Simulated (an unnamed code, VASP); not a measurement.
**Cross-check of Cr2CuO4 between VASP and the unnamed code**

One calculation is typed for both programs; each brings its own data sets and cutoff. How far apart do they land? The cell is taken from a series of VASP runs on this material, whose earlier steps may have relaxed, scaled or displaced it; both programs get it as it stands.

Method: plane waves, with VASP 6.6.1 beside it; single point at PBE, DFT+U, in the unnamed code.

## 1. The structure

Symmetry: I4_1/amd, No. 141, tetragonal system. Conventional cell: a = 6.029 Å, b = 6.029 Å, c = 7.780 Å, α = 90.00°, β = 90.00°, γ = 90.00°. Cr has 6 O at 1.99 Å nearest. Cu has 4 O at 1.96 Å nearest. O has 1 Cu at 1.96 Å and 3 Cr at 1.99 Å nearest. Farther neighbours and most contacts between anions are not listed.

As a file:

```xyz
14
Lattice="-3.0143 3.0143 3.8902 3.0143 -3.0143 3.8902 3.0143 3.0143 -3.8902" Properties=species:S:1:pos:R:3 pbc="T T T"
Cr    0.0000    4.5215    0.9725
Cr    1.5072    3.0143    2.9176
Cr    0.0000    1.5072    0.9725
Cr   -1.5072    3.0143    2.9176
Cu    0.0000    0.0000    3.8902
Cu    3.0143    0.0000    1.9451
O     0.0000    1.7178    2.9467
O     1.2966    0.0000    1.0016
O     3.0143    1.2966   -0.9434
O     4.7321    0.0000    1.0016
O     3.0143   -1.7178    2.8885
O     1.2966    3.0143    0.9434
O     3.0143    1.7178    2.8885
O     1.7178    0.0000    4.8336
```

## 2. VASP: single point, PBE, DFT+U

With cell and atoms fixed, the geometry can't cause a difference; cores, projectors, grids and the points listed under the comparison can.

Lines of VASP's logs that name or quote its potential files are left out.

File INCAR:

```
SYSTEM = Cr2CuO4
PREC = Normal
ENCUT = 480
EDIFF = 1E-06
NELM = 150
ISMEAR = -1
SIGMA = 0.1
LREAL = .FALSE.
ALGO = Normal
GGA = PE
NBANDS = 81
ISPIN = 2
MAGMOM = 3 -3 3 -3 1 -1 0 0 0 0 0 0 0 0
LDAU = .TRUE.
LDAUTYPE = 2
LDAUL = 2 2 -1
LDAUU = 3.5 6 0
LDAUJ = 0 0 0
LDAUPRINT = 1
LASPH = .TRUE.
LMAXMIX = 4
LORBIT = 11
LWAVE = .FALSE.
LCHARG = .TRUE.
KPAR = 4
AMIX = 0.2
BMIX = 1E-04
AMIX_MAG = 0.8
BMIX_MAG = 1E-04
```

File POSCAR:

```
Cr2CuO4
1.0
   -3.0143500000      3.0143500000      3.8901500000
    3.0143500000     -3.0143500000      3.8901500000
    3.0143500000      3.0143500000     -3.8901500000
Cr Cu O
4 2 8
Direct
    0.8750000000      0.1250000000      0.7500000000
    0.8750000000      0.6250000000      0.7500000000
    0.3750000000      0.1250000000      0.2500000000
    0.8750000000      0.1250000000      0.2500000000
    0.5000000000      0.5000000000      0.0000000000
    0.2500000000      0.7500000000      0.5000000000
    0.6636700000      0.3787400000      0.2849300000
    0.1287400000      0.3438100000      0.2150700000
    0.0938100000      0.3787400000      0.7150700000
    0.1287400000      0.9136700000      0.7849300000
    0.0863300000      0.8712600000      0.2150700000
    0.6212600000      0.3363300000      0.7150700000
    0.6561900000      0.8712600000      0.7849300000
    0.6212600000      0.9061900000      0.2849300000
```

File KPOINTS:

```
Automatic mesh
0
Gamma
6 6 6
0 0 0
```

Potentials, in the order of the species: Cr_pv, Cu and O (PBE family, release 64).

Launch:

```console
> mpirun -np 4 vasp_std
```

Numbers of over 12 decimals in the logs are rounded to 6 here.

Log:

```text
[banner, memory and clock lines left out]
running    4 mpi-ranks, on    1 nodes
 distrk:  each k-point on    1 cores,    4 groups
 distr:  one band on    1 cores,    1 groups

 POSCAR found type information on POSCAR CrCuO
 POSCAR found :  3 types and      14 ions
 LDA part: xc-table for (Slater+PW92), standard interpolation
 POSCAR, INCAR and KPOINTS ok, starting setup
 FFT: planning ... GRIDC
 FFT: planning ... GRID_SOFT
 FFT: planning ... GRID
 WAVECAR not read
 entering main loop
       N       E                     dE             d eps       ncg     rms          rms(c)
DAV:   1     0.168417735203E+04    0.16842E+04   -0.56016E+04  9832   0.182E+03
DAV:   2     0.191599143544E+03   -0.14926E+04   -0.13724E+04  9936   0.539E+02
DAV:   3    -0.884352045610E+02   -0.28003E+03   -0.25475E+03 10202   0.228E+02
DAV:   4    -0.113166201914E+03   -0.24731E+02   -0.24138E+02 11917   0.714E+01
DAV:   5    -0.114330130587E+03   -0.11639E+01   -0.11607E+01 13295   0.166E+01    0.488E+01
DAV:   6    -0.961397334456E+02    0.18190E+02   -0.47896E+01 13376   0.457E+01    0.308E+01
DAV:   7    -0.949690076803E+02    0.11707E+01   -0.21660E+01 14324   0.581E+01    0.213E+01
DAV:   8    -0.953065603179E+02   -0.33755E+00   -0.63791E+00 14254   0.170E+01    0.172E+01
DAV:   9    -0.960497430451E+02   -0.74318E+00   -0.26069E+00 14173   0.181E+01    0.112E+01
DAV:  10    -0.957755822969E+02    0.27416E+00   -0.86663E-01 15215   0.291E+01    0.493E+00
DAV:  11    -0.959683305421E+02   -0.19275E+00   -0.12874E+00 14655   0.187E+01    0.223E+00
DAV:  12    -0.959532514631E+02    0.15079E-01   -0.29279E-01 14623   0.813E+00    0.100E+00
DAV:  13    -0.959553929810E+02   -0.21415E-02   -0.90522E-02 15504   0.315E+00    0.605E-01
DAV:  14    -0.959614082807E+02   -0.60153E-02   -0.12704E-02 14134   0.561E-01    0.462E-01
DAV:  15    -0.959632548644E+02   -0.18466E-02   -0.24280E-03 14176   0.127E+00    0.223E-01
DAV:  16    -0.959648785334E+02   -0.16237E-02   -0.36161E-03 15272   0.141E+00    0.816E-02
DAV:  17    -0.959652358150E+02   -0.35728E-03   -0.18477E-03 14096   0.200E-01    0.612E-02
DAV:  18    -0.959652992189E+02   -0.63404E-04   -0.14989E-04 15680   0.136E-01    0.417E-02
DAV:  19    -0.959653000393E+02   -0.82042E-06   -0.15862E-04 14632   0.328E-01    0.277E-02
DAV:  20    -0.959653128056E+02   -0.12766E-04   -0.90108E-05 14144   0.787E-02    0.156E-02
DAV:  21    -0.959653112288E+02    0.15768E-05   -0.52753E-06 10800   0.337E-02    0.844E-03
DAV:  22    -0.959653142482E+02   -0.30194E-05   -0.10000E-05 11392   0.280E-02    0.717E-03
DAV:  23    -0.959653143799E+02   -0.13167E-06   -0.11752E-06  7280   0.932E-03
   1 F= -.95965314E+02 E0= -.95964304E+02  d E =-.202031E-02  mag=    -0.0000
```

Parts of OUTCAR (step 2):

```text
ion  position               nearest neighbor table
   1  0.875  0.125  0.750-   9 1.99  13 1.99   8 1.99  14 1.99  10 1.99  12 1.99   2 2.89   4 2.89
                             4 2.89   2 2.89   3 3.01   3 3.01
   2  0.875  0.625  0.750-  10 1.99  12 1.99   7 1.99  11 1.99   9 1.99  13 1.99   1 2.89   3 2.89
                             1 2.89   3 2.89   4 3.01   4 3.01
   3  0.375  0.125  0.250-   7 1.99  11 1.99  10 1.99   8 1.99  12 1.99  14 1.99   2 2.89   4 2.89
                             4 2.89   2 2.89   1 3.01   1 3.01
   4  0.875  0.125  0.250-   8 1.99  14 1.99  13 1.99   9 1.99   7 1.99  11 1.99   1 2.89   3 2.89
                             1 2.89   3 2.89   2 3.01   2 3.01
   5  0.500  0.500  0.000-   7 1.96   9 1.96  12 1.96  14 1.96
   6  0.250  0.750  0.500-   8 1.96  10 1.96  11 1.96  13 1.96
   7  0.664  0.379  0.285-   5 1.96   3 1.99   4 1.99   2 1.99
   8  0.129  0.344  0.215-   6 1.96   4 1.99   1 1.99   3 1.99
   9  0.094  0.379  0.715-   5 1.96   1 1.99   4 1.99   2 1.99
  10  0.129  0.914  0.785-   6 1.96   2 1.99   3 1.99   1 1.99
  11  0.086  0.871  0.215-   6 1.96   3 1.99   4 1.99   2 1.99
  12  0.621  0.336  0.715-   5 1.96   2 1.99   3 1.99   1 1.99
  13  0.656  0.871  0.785-   6 1.96   1 1.99   4 1.99   2 1.99
  14  0.621  0.906  0.285-   5 1.96   4 1.99   1 1.99   3 1.99

  LATTYP: Found a body centered tetragonal cell.
 ALAT       =     6.0287000000
 C/A-ratio  =     1.2905435666

 Subroutine GETGRP returns: Found 16 space group operations
 (whereof  8 operations were pure point group operations)

The static configuration has the point symmetry D_2d.
 The point group associated with its full space group is D_4h.

 Found     30 irreducible k-points:

   k-points           NKPTS =     30   k-points in BZ     NKDIM =     30   number of bands    NBANDS=     81

   dimension x,y,z NGX =    32 NGY =   32 NGZ =   32
   dimension x,y,z NGXF=    64 NGYF=   64 NGZF=   64

   ENCUT  =  480.0 eV  35.28 Ry    5.94 a.u.  10.31 10.31 10.31*2*pi/ulx,y,z

   NELECT =     118.0000    total number of electrons

 k-points in reciprocal lattice and weights: Automatic mesh
   0.00000000  0.00000000  0.00000000       0.005
   0.16666667  0.00000000  0.00000000       0.037
   0.33333333  0.00000000 -0.00000000       0.037
   0.50000000  0.00000000  0.00000000       0.019
   0.16666667  0.16666667  0.00000000       0.037
   0.33333333  0.16666667  0.00000000       0.074
   0.50000000  0.16666667 -0.00000000       0.074
  -0.33333333  0.16666667  0.00000000       0.074
  -0.16666667  0.16666667  0.00000000       0.019
[...]
-0.33333333 -0.33333333  0.33333333       0.009
   0.50000000  0.50000000  0.50000000       0.005

atom =   1  type =  1  l = 2

 onsite density matrix

spin component  1

  0.3048  0.0000 -0.0000 -0.0314 -0.0000
  0.0000  0.9315  0.0688 -0.0000  0.0006
 -0.0000  0.0688  0.3301  0.0000 -0.0304
 -0.0314 -0.0000  0.0000  0.9396 -0.0000
 -0.0000  0.0006 -0.0304 -0.0000  0.9460

spin component  2

  0.2320 -0.0000  0.0000  0.0097 -0.0000
 -0.0000  0.0572 -0.0196  0.0000 -0.0018
  0.0000 -0.0196  0.2275  0.0000  0.0116
  0.0097  0.0000  0.0000  0.0535 -0.0000
 -0.0000 -0.0018  0.0116 -0.0000  0.0513

 occupancies and eigenvectors

  o =  0.0505  v =  0.0000  0.0000  0.0000  0.0000  0.0000  0.0000  0.1227 -0.0513  0.0000  0.9911      0.0000  0.0000  0.0000  0.0000  0.0000  0.0000  0.0000  0.0000  0.0000  0.0000
  o =  0.0529  v =  0.0000  0.0000  0.0000  0.0000  0.0000  0.0540  0.0000 -0.0000 -0.9985  0.0000      0.0000  0.0000  0.0000  0.0000  0.0000  0.0000  0.0000  0.0000  0.0000  0.0000
  o =  0.0550  v =  0.0000  0.0000  0.0000  0.0000  0.0000  0.0000 -0.9860 -0.1198  0.0000  0.1159      0.0000  0.0000  0.0000  0.0000  0.0000  0.0000  0.0000  0.0000  0.0000  0.0000
  o =  0.2305  v =  0.0000  0.0000  0.0000  0.0000  0.0000  0.0000  0.1128 -0.9915  0.0000 -0.0653      0.0000  0.0000  0.0000  0.0000  0.0000  0.0000  0.0000  0.0000  0.0000  0.0000
[...]
o =  1.0024  v =  0.0000  0.0000  0.0000  0.0000  0.0000  0.0000  0.0000 -0.0145  0.0000 -0.9999      0.0000  0.0000  0.0000  0.0000  0.0000  0.0000  0.0000  0.0000  0.0000  0.0000

 average (electrostatic) potential at core
       1 -70.4193       2 -70.4193       3 -70.4193       4 -70.4193       5 -65.2787
       6 -65.2787       7 -69.2037       8 -69.2037       9 -69.2037      10 -69.2037
      11 -69.1529      12 -69.1529      13 -69.1529      14 -69.1529

 E-fermi :   5.8613

 spin component 1
 k-point     1 :       0.0000    0.0000    0.0000
  band No.  band energies     occupation
    ...
     55       4.4642      1.00000
     56       4.4904      1.00000
     57       4.5852      1.00000
     58       4.6161      1.00000
     59       4.6385      1.00000
     60       6.6410      0.00041
     61       9.1373      0.00000
     62       9.2364      0.00000
     63       9.2892      0.00000
     64       9.2941      0.00000
    ...

 k-point     2 :       0.1667    0.0000    0.0000
  band No.  band energies     occupation
    ...
     55       4.3921      1.00000
     56       4.4157      1.00000
     57       4.5694      1.00000
     58       4.6928      0.99999
     59       4.8018      0.99997
     60       6.6502      0.00037
     61       9.1015      0.00000
     62       9.1708      0.00000
     63       9.2638      0.00000
     64       9.4012      0.00000
    ...

 k-point     3 :       0.3333    0.0000   -0.0000
  band No.  band energies     occupation
    ...
     55       4.4170      1.00000
     56       4.5742      1.00000
     57       4.6432      0.99999
     58       4.8276      0.99997
     59       4.8793      0.99995
     60       6.6765      0.00029
     61       8.9484      0.00000
     62       9.1472      0.00000
     63       9.2200      0.00000
     64       9.3507      0.00000
    ...

 k-point     4 :       0.5000    0.0000    0.0000
  band No.  band energies     occupation
    ...
     55       4.4993      1.00000
     56       4.5713      1.00000
     57       4.7365      0.99999
     58       4.8785      0.99995
     59       4.8875      0.99994
     60       6.6922      0.00025
     61       8.8719      0.00000
     62       9.1514      0.00000
     63       9.2381      0.00000
     64       9.2513      0.00000
    ...

 k-point     5 :       0.1667    0.1667    0.0000
  band No.  band energies     occupation
    ...
     55       4.3904      1.00000
     56       4.5044      1.00000
     57       4.6605      0.99999
     58       4.7751      0.99998
     59       4.9546      0.99988
     60       6.6455      0.00039
     61       9.0285      0.00000
     62       9.1760      0.00000
     63       9.2169      0.00000
     64       9.4410      0.00000
    ...

 k-point     6 :       0.3333    0.1667    0.0000
  band No.  band energies     occupation
    ...
     55       4.5271      1.00000
     56       4.5988      1.00000
     57       4.6938      0.99999
     58       4.8479      0.99996
     59       5.0057      0.99981
     60       6.6736      0.00030
     61       8.9277      0.00000
     62       9.0855      0.00000
     63       9.1737      0.00000
     64       9.3213      0.00000
    ...

  Total        8.2941457      8.2941457      7.9781327      0.0000000      0.0000000      0.0000000
  in kB       93.9871646     93.9871646     90.4061856      0.0000000      0.0000000      0.0000000
  external PRESSURE =      92.7935050 kB  Pullay stress =       0.0000000 kB

  energy-cutoff  :      480.00
  volume of cell :      141.39
      direct lattice vectors                 reciprocal lattice vectors
    -3.014350000  3.014350000  3.890150000     0.000000000  0.165873240  0.128529748
     3.014350000 -3.014350000  3.890150000     0.165873240  0.000000000  0.128529748
     3.014350000  3.014350000 -3.890150000     0.165873240  0.165873240  0.000000000

 POSITION                                       TOTAL-FORCE (eV/Angst)
 -----------------------------------------------------------------------------------
      0.00000      4.52152      0.97254         0.000000      0.035952     -0.076386
      1.50717      3.01435      2.91761        -0.035952     -0.000000     -0.076386
      0.00000      1.50717      0.97254         0.000000     -0.035952     -0.076386
     -1.50717      3.01435      2.91761         0.035952     -0.000000     -0.076386
      0.00000      0.00000      3.89015         0.000000     -0.000000     -0.074958
      3.01435      0.00000      1.94508         0.000000     -0.000000     -0.074958
      0.00000      1.71776      2.94671         0.000000     -0.445981      0.424803
      1.29659      0.00000      1.00164         0.445981     -0.000000      0.424803
      3.01435      1.29659     -0.94344         0.000000      0.445981      0.424803
      4.73211      0.00000      1.00164        -0.445981     -0.000000      0.424803
      3.01435     -1.71776      2.88851         0.000000      0.389264     -0.310938
      1.29659      3.01435      0.94344         0.389264     -0.000000     -0.310938
      3.01435      1.71776      2.88851        -0.000000     -0.389264     -0.310938
      1.71776      0.00000      4.83359        -0.389264     -0.000000     -0.310938
 -----------------------------------------------------------------------------------
    total drift:                                0.000001      0.000001      0.000469

  FREE ENERGIE OF THE ION-ELECTRON SYSTEM (eV)
  ---------------------------------------------------
  free  energy   TOTEN  =       -95.9653143799 eV

  energy  without entropy=      -95.9632940653  energy(sigma->0) =      -95.96430422

 total charge
# of ion       s       p       d       tot
------------------------------------------
    1        0.312   6.371   4.041  10.724
    2        0.312   6.371   4.041  10.724
    3        0.312   6.371   4.041  10.724
    4        0.312   6.371   4.041  10.724
    5        0.349   0.388   9.104   9.841
    6        0.349   0.388   9.104   9.841
    7        1.559   3.513   0.000   5.072
    8        1.559   3.513   0.000   5.072
    9        1.559   3.513   0.000   5.072
   10        1.559   3.513   0.000   5.072
   11        1.558   3.515   0.000   5.074
   12        1.558   3.515   0.000   5.074
   13        1.558   3.515   0.000   5.074
   14        1.558   3.515   0.000   5.074
--------------------------------------------------
tot         14.416  54.372  34.372 103.160

 magnetization (x)
# of ion       s       p       d       tot
------------------------------------------
    1        0.022   0.030   2.825   2.877
    2       -0.022  -0.030  -2.825  -2.877
    3        0.022   0.030   2.825   2.877
    4       -0.022  -0.030  -2.825  -2.877
    5        0.001   0.011   0.735   0.747
    6       -0.001  -0.011  -0.735  -0.747
    7        0.004   0.045   0.000   0.049
    8       -0.004  -0.045   0.000  -0.049
    9        0.004   0.045   0.000   0.049
   10       -0.004  -0.045   0.000  -0.049
   11       -0.002  -0.026   0.000  -0.028
   12        0.002   0.026   0.000   0.028
   13       -0.002  -0.026   0.000  -0.028
   14        0.002   0.026   0.000   0.028
--------------------------------------------------
tot          0.000   0.000  -0.000  -0.000

[... 6 further parts left out ...]
```

The run ends at a pressure of 9.28 GPa, with forces up to 0.62 eV/Å.

(Part 1 of 2 ends here.)

[Lines on the potential files, build, host, timing and source positions are cut from VASP's logs without a mark.]

[Logs are printed without paths, hosts, clocks, repeated set-up lines and the standing remarks that a program may print on its own settings, such as how far it seeks lower states.]

[Hosts, paths, dates, database ids (printed as entryN), source tags and the programs' standing remarks are cut or masked in the printed files.]
